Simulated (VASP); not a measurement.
# NbB2 (P6/mmm) in VASP: single point with PBEsol

Aim: the single point of NbB2 with PBEsol.

Everything below comes from runs of VASP 6.6.1. Logs are shortened: lines on timing, memory, paths and dates and some standing lists are left out, and cuts for length are marked.

**1. The cell of the first run**

Symmetry: P6/mmm, No. 191, hexagonal system. Conventional cell: a = 3.097 Å, b = 3.097 Å, c = 3.286 Å, α = 90.00°, β = 90.00°, γ = 120.00°. Within 3.3 Å of Nb (site symmetry 6/mmm) lie 12 B at 2.43 Å and 8 Nb at 3.10 to 3.29 Å. B (site symmetry -6m2) has 3 B at 1.79 Å and 6 Nb at 2.43 Å within 2.5 Å.

**2. Single point, PBEsol**

The input, POSCAR:

```
NbB2
1.0
    3.0967936318      0.0000000000      0.0000000000
   -1.5483968159      2.6819019554      0.0000000000
    0.0000000000      0.0000000000      3.2862074861
Nb B
1 2
Direct
    0.0000000000      0.0000000000      0.0000000000
    0.3333333333      0.6666666667      0.5000000000
    0.6666666667      0.3333333333      0.5000000000
```

The input, INCAR.step1:

```
SYSTEM = NbB2
  ALGO = Normal
  EDIFF = 1E-6
  ENCUT = 520
  GGA = PS
  ISIF = 2
  ISMEAR = 0
  LASPH = .TRUE.
  LCHARG = .TRUE.
  LMAXMIX = 4
  LREAL = .FALSE.
  LWAVE = .FALSE.
  NBANDS = 16
  NELM = 100
  PREC = Accurate
  SIGMA = 0.1
```

The input, KPOINTS.step1:

```
k-points
0
G
  18 18 12
  0 0 0
```

The input, INCAR.step2:

```
SYSTEM = NbB2
  ALGO = Normal
  EDIFF = 1E-6
  ENCUT = 520
  GGA = PS
  ICHARG = 11
  ISIF = 2
  ISMEAR = -5
  LASPH = .TRUE.
  LCHARG = .FALSE.
  LMAXMIX = 4
  LORBIT = 11
  LREAL = .FALSE.
  LWAVE = .FALSE.
  NBANDS = 16
  NEDOS = 2001
  NELM = 100
  PREC = Accurate
  SIGMA = 0.1
```

The input, KPOINTS.step2:

```
k-points
0
G
  27 27 18
  0 0 0
```

Potentials or basis: VASP PAW PBE potentials, release 64 (Nb_sv, B).

Launch:

```bash
> cat potpaw_PBE.64/Nb_sv/POTCAR potpaw_PBE.64/B/POTCAR > POTCAR
> cp INCAR.step1 INCAR
> cp KPOINTS.step1 KPOINTS
> mpirun -np 1 vasp_std > vasp.out
> cp INCAR.step2 INCAR
> cp KPOINTS.step2 KPOINTS
> mpirun -np 1 vasp_std > vasp.out
```

OUTCAR:

```text
SYSTEM = NbB2
   EDIFF = 1E-6
   ENCUT = 520
   GGA = PS
   ICHARG = 11
   ISIF = 2
   ISMEAR = -5
   LASPH = .TRUE.
   LORBIT = 11
   LREAL = .FALSE.
   NELM = 100
   PREC = Accurate

 ion  position               nearest neighbor table
   1  0.000  0.000  0.000-   2 2.43   3 2.43   2 2.43   3 2.43   2 2.43   2 2.43   3 2.43   3 2.43
                             3 2.43   3 2.43   2 2.43   2 2.43
   2  0.333  0.667  0.500-   3 1.79   3 1.79   3 1.79   1 2.43   1 2.43   1 2.43   1 2.43   1 2.43
                             1 2.43
   3  0.667  0.333  0.500-   2 1.79   2 1.79   2 1.79   1 2.43   1 2.43   1 2.43   1 2.43   1 2.43
                             1 2.43

  LATTYP: Found a hexagonal cell.
 ALAT       =     3.0967936318
 C/A-ratio  =     1.0611645065

  Lattice vectors:

 A1 = (   3.0967936318,   0.0000000000,   0.0000000000)
 A2 = (  -1.5483968159,   2.6819019554,   0.0000000000)
 A3 = (   0.0000000000,   0.0000000000,   3.2862074861)

Analysis of symmetry for initial positions (statically):
=====================================================================
 Subroutine PRICEL returns:
 Original cell was already a primitive cell.

 Routine SETGRP: Setting up the symmetry group for a
 hexagonal supercell.

 Subroutine GETGRP returns: Found 24 space group operations
 (whereof 24 operations were pure point group operations)
 out of a pool of 24 trial point group operations.

The static configuration has the point symmetry D_6h.

Analysis of symmetry for dynamics (positions and initial velocities):
=====================================================================
 Subroutine PRICEL returns:
 Original cell was already a primitive cell.

 Routine SETGRP: Setting up the symmetry group for a
 hexagonal supercell.

 Subroutine GETGRP returns: Found 24 space group operations
 (whereof 24 operations were pure point group operations)
 out of a pool of 24 trial point group operations.

The dynamic configuration has the point symmetry D_6h.

 Subroutine INISYM returns: Found 24 space group operations
 (whereof 24 operations are pure point group operations),
 and found     1 'primitive' translations

----------------------------------------------------------------------------------------

                                     Primitive cell

  volume of cell :      27.2929

  direct lattice vectors                    reciprocal lattice vectors
     3.096793632  0.000000000  0.000000000     0.322914640  0.186434854  0.000000000
    -1.548396816  2.681901955  0.000000000     0.000000000  0.372869708  0.000000000
     0.000000000  0.000000000  3.286207486     0.000000000  0.000000000  0.304302149

  length of vectors
     3.096793632  3.096793632  3.286207486     0.372869708  0.372869708  0.304302149

  position of ions in fractional coordinates (direct lattice)
     0.000000000  0.000000000  0.000000000
     0.333333333  0.666666667  0.500000000
     0.666666667  0.333333333  0.500000000

  ion indices of the primitive-cell ions
   primitive index   ion index
                 1           1
                 2           2
                 3           3

----------------------------------------------------------------------------------------

 KPOINTS: k-points

Automatic generation of k-mesh.
 Grid dimensions read from file:
 generate k-points for:   27   27   18

 Generating k-lattice:

  Cartesian coordinates                     Fractional coordinates (reciprocal lattice)
     0.011959801  0.006904995  0.000000000     0.037037037  0.000000000  0.000000000
     0.000000000  0.013809989  0.000000000     0.000000000  0.037037037  0.000000000
     0.000000000  0.000000000  0.016905675     0.000000000  0.000000000  0.055555556

  Length of vectors
     0.013809989  0.013809989  0.016905675

  Shift w.r.t. Gamma in fractional coordinates (k-lattice)
     0.000000000  0.000000000  0.000000000

 TETIRR: Found  13302 inequivalent tetrahedra from    78732

 Subroutine IBZKPT returns following result:
 ===========================================

 Found    750 irreducible k-points:

 Following reciprocal coordinates:
            Coordinates               Weight
  0.000000  0.000000  0.000000      1.000000
  0.037037  0.000000  0.000000      6.000000
  0.074074  0.000000  0.000000      6.000000
  0.111111  0.000000  0.000000      6.000000
  0.148148  0.000000  0.000000      6.000000
  0.185185  0.000000  0.000000      6.000000
[... 16 lines left out ...]
  0.333333  0.037037  0.000000     12.000000
  0.370370  0.037037  0.000000     12.000000
 [... further k-points ...]
   k-points           NKPTS =    750   k-points in BZ     NKDIM =    750   number of bands    NBANDS=     16
   number of dos      NEDOS =   2001   number of ions     NIONS =      3
   total plane-waves  NPLWV =  13824
   dimension x,y,z NGX =    24 NGY =   24 NGZ =   24
   dimension x,y,z NGXF=    48 NGYF=   48 NGZF=   48
   ions per type =               1   2
   NGX,Y,Z   is equivalent  to a cutoff of  12.88, 12.88, 12.14 a.u.
   NGXF,Y,Z  is equivalent  to a cutoff of  25.77, 25.77, 24.28 a.u.
 SYSTEM =  NbB2
   PREC   = accura    normal or accurate (medium, high low for compatibility)
   ISTART =      0    job   : 0-new  1-cont  2-samecut
   ICHARG =     11    charge: 1-file 2-atom 10-const
   ISPIN  =      1    spin polarized calculation?
   LNONCOLLINEAR =      F non collinear calculations
   LSORBIT =      F    spin-orbit coupling
   LASPH  =      T    aspherical Exc in radial PAW
   ENCUT  =  520.0 eV  38.22 Ry    6.18 a.u.   5.76  5.76  6.11*2*pi/ulx,y,z
   NELM   =    100;   NELMIN=  2; NELMDL=  0     # of ELM steps
   EDIFF  = 0.1E-05   stopping-criterion for ELM
   LREAL  =      F    real-space projection
   EDIFFG = 0.1E-04   stopping-criterion for IOM
   NSW    =      0    number of steps for IOM
   IBRION =     -1    ionic relax: 0-MD 1-quasi-New 2-CG
   NFREE  =      0    steps in history (QN), initial steepest desc. (CG)
   ISIF   =      2    stress and relaxation
   ISYM   =      2    0-nonsym 1-usesym 2-fastsym
   POTIM  = 0.5000    time-step for ionic-motion
   TEBEG  =    0.0;   TEEND  =   0.0 temperature during run
   PSTRESS=    0.0 pullay stress
   NELECT =      19.0000    total number of electrons
   NUPDOWN=      -1.0000    fix difference up-down
   EMIN   =  10.00;   EMAX   =-10.00  energy-range for DOS
   EFERMI =   0.00;   METHOD = LEGACY
   ISMEAR =    -5;   SIGMA  =   0.10  broadening in eV -4-tet -1-fermi 0-gaus
   EFERMI_NEDOS =   21; number of points for ismear=-14 and -15
   IALGO  =     38    algorithm
   IMIX   =      4    mixing-type and parameters
     AMIX     =   0.40;   BMIX     =  1.00
     AMIX_MAG =   1.60;   BMIX_MAG =  1.00
  volume/ion in A,a.u.               =       9.10        61.39
  Fermi-wavevector in a.u.,A,eV,Ry     =   1.450917  2.741836 28.642453  2.105161
  Thomas-Fermi vector in A             =   2.568474
   LORBIT       =     11    0 simple, 1 ext, 2 COOP (PROOUT), +10 PAW based schemes
   GGA     = PS    functional components
   LHFCALC =     F    Hartree Fock is set to
   AEXX    =    0.0000 exact exchange contribution
   IVDW    =     0    specifies the selected vdW correction
   LEPSILON=     F    determine dielectric tensor
   LRPA    =     F    only Hartree local field effects (RPA)
 non-spin polarized calculation
 Fermi weights with tetrahedron method with Bloechl corrections
  energy-cutoff  :      520.00
  volume of cell :       27.29
 maximum number of plane-waves:       752
 NGX is ok and might be reduce to    24

 number of electron      19.0000000 magnetization

 Free energy of the ion-electron system (eV)
  ---------------------------------------------------
  ext. energy  EPLUGINS =         0.00000000
  ---------------------------------------------------
  free energy    TOTEN  =       -27.40588600 eV

  energy without entropy =      -27.40588600  energy(sigma->0) =      -27.40588600

 E-fermi :  12.6792     XC(G=0): -13.2392

 val. band max:       12.7725805259   @ k =   0.1481   0.1481   0.0000
 cond. band min:      12.5793853383   @ k =   0.2963   0.2963   0.0556
 fundamental gap:     -0.1931951876
 Fermi energy:        12.6791866929

 k-point     1 :       0.0000    0.0000    0.0000
  band No.  band energies     occupation
      1     -42.9927      2.00000
      2     -19.2033      2.00000
      3     -18.7526      2.00000
      4     -18.7525      2.00000
      5      -1.7159      2.00000
      6       8.2171      2.00000
[... 8 lines left out ...]
     15      16.8863      0.00000
     16      16.9483      0.00000

 k-point     2 :       0.0370    0.0000    0.0000
  band No.  band energies     occupation
      1     -42.9914      2.00000
      2     -19.2016      2.00000
      3     -18.7635      2.00000
      4     -18.7550      2.00000
      5      -1.6872      2.00000
      6       8.1427      2.00000
[... 8 lines left out ...]
     15      17.1276      0.00000
     16      17.1790      0.00000

 k-point     3 :       0.0741    0.0000    0.0000
  band No.  band energies     occupation
      1     -42.9878      2.00000
      2     -19.1963      2.00000
      3     -18.7958      2.00000
      4     -18.7622      2.00000
      5      -1.6017      2.00000
      6       7.9304      2.00000
[... 8 lines left out ...]
     15      17.5332      0.00000
     16      17.7644      0.00000

 k-point     4 :       0.1111    0.0000    0.0000
  band No.  band energies     occupation
      1     -42.9820      2.00000
      2     -19.1879      2.00000
      3     -18.8472      2.00000
      4     -18.7738      2.00000
      5      -1.4613      2.00000
      6       7.6075      2.00000
[... 8 lines left out ...]
     15      17.9347      0.00000
     16      18.4588      0.00000
[... 324 lines left out ...]
 k-point    22 :       0.2963    0.0370    0.0000
  band No.  band energies     occupation
      1     -42.9282      2.00000
      2     -19.2976      2.00000
      3     -19.1099      2.00000
      4     -18.8831      2.00000
      5       0.1472      2.00000
      6       5.0157      2.00000
[... 8 lines left out ...]
     15      19.5485      0.00000
     16      22.0854      0.00000

 k-point    23 :       0.3333    0.0370    0.0000
  band No.  band energies     occupation
      1     -42.9190      2.00000
      2     -19.3715      2.00000
      3     -19.0965      2.00000
      4     -18.9013      2.00000
      5       0.5479      2.00000
      6       4.5099      2.00000
[... 8 lines left out ...]
     15      20.0788      0.00000
     16      21.6486      0.00000

 k-point    24 :       0.3704    0.0370    0.0000
  band No.  band energies     occupation
      1     -42.9112      2.00000
      2     -19.4329      2.00000
      3     -19.0852      2.00000
      4     -18.9166      2.00000
      5       0.9695      2.00000
      6       4.0080      2.00000
[... 8 lines left out ...]
     15      20.6152      0.00000
     16      21.1215      0.00000

 [... further k-points ...]
[... 5 lines left out ...]
  --------------------------------------------------------------------------------------
  -------------------------------------------------------------------------------------
  Total       -0.0288763     -0.0288763     -0.0725498      0.0000000      0.0000000     -0.0000000
  in kB       -1.6951277     -1.6951277     -4.2588944      0.0000000      0.0000000     -0.0000000
  external PRESSURE =      -2.5497166 kB  Pullay stress =       0.0000000 kB

 VOLUME and BASIS-vectors are now :
 -----------------------------------------------------------------------------
  energy-cutoff  :      520.00
  volume of cell :       27.29
      direct lattice vectors                 reciprocal lattice vectors
     3.096793632  0.000000000  0.000000000     0.322914640  0.186434854  0.000000000
    -1.548396816  2.681901955  0.000000000     0.000000000  0.372869708  0.000000000
     0.000000000  0.000000000  3.286207486     0.000000000  0.000000000  0.304302149

 POSITION                                       TOTAL-FORCE (eV/Angst)
 -----------------------------------------------------------------------------------
      0.00000      0.00000      0.00000         0.000000      0.000000     -0.000000
     -0.00000      1.78793      1.64310         0.000000      0.000000      0.000000
      1.54840      0.89397      1.64310        -0.000000     -0.000000     -0.000000
 -----------------------------------------------------------------------------------
    total drift:                               -0.000000      0.000000     -0.000000

  FREE ENERGIE OF THE ION-ELECTRON SYSTEM (eV)
  ---------------------------------------------------
  free  energy   TOTEN  =       -27.4058860009 eV

  energy  without entropy=      -27.4058860009  energy(sigma->0) =      -27.40588600

 total charge

# of ion       s       p       d       tot
------------------------------------------
    1        2.153   6.058   2.578  10.789
    2        0.665   1.301   0.000   1.966
    3        0.665   1.301   0.000   1.966
--------------------------------------------------
tot          3.483   8.661   2.578  14.722
```

Run time: 98 s. Hardware: 1 thread of Intel Xeon Platinum 8488C (Sapphire Rapids), shared host; peak memory 0.43 GiB.

Results:

```
Valence electrons inside the program's atomic spheres : Nb 10.79; B 1.97
```

Caveat: the PAW data sets were made with another functional, which shifts forces and pressure a little.
